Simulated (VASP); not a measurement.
A run of VASP 6.6.1:

INCAR

```
PREC = Accurate
ENCUT = 520
EDIFF = 1E-6
ISMEAR = -1
SIGMA = 0.02
LREAL = False
LASPH = True
NELM = 80
ALGO = Normal
ISIF = 2
LWAVE = False
LCHARG = True
METAGGA = R2SCAN
LMIXTAU = True
IVDW = 12
VDW_S6 = 1.0
VDW_S8 = 0.78981345
VDW_A1 = 0.49484001
VDW_A2 = 5.73083694
LVHAR = True
```

The input KPOINTS:

```
regular mesh
0
Gamma
  8 8 4
```

The input POSCAR:

```
SiTe2
1.0
    3.8504822966      0.0000000000      0.0000000000
   -1.9252411483      3.3346154857      0.0000000000
    0.0000000000      0.0000000000      7.1722429566
Te Si
2 1
Direct
    0.6666666667      0.3333333333      0.2265916000
    0.3333333333      0.6666666667      0.7734084000
    0.0000000000      0.0000000000      0.0000000000
```

Potentials or basis: VASP PAW PBE potentials, release 64 (Te, Si).

The run is started by

```console
$ cat potpaw_PBE.64/Te/POTCAR potpaw_PBE.64/Si/POTCAR > POTCAR
$ mpirun -np 1 vasp_std > vasp.out
```

Hardware: 1 thread of AMD EPYC 9R45 (Zen 5), on a shared host.

Q: Estimate the wall time of this run.

A: Run time: 110 s on 1 thread of AMD EPYC 9R45 (Zen 5) (shared host), peak memory 0.22 GiB. Counts: scf iterations 20, k points 35.
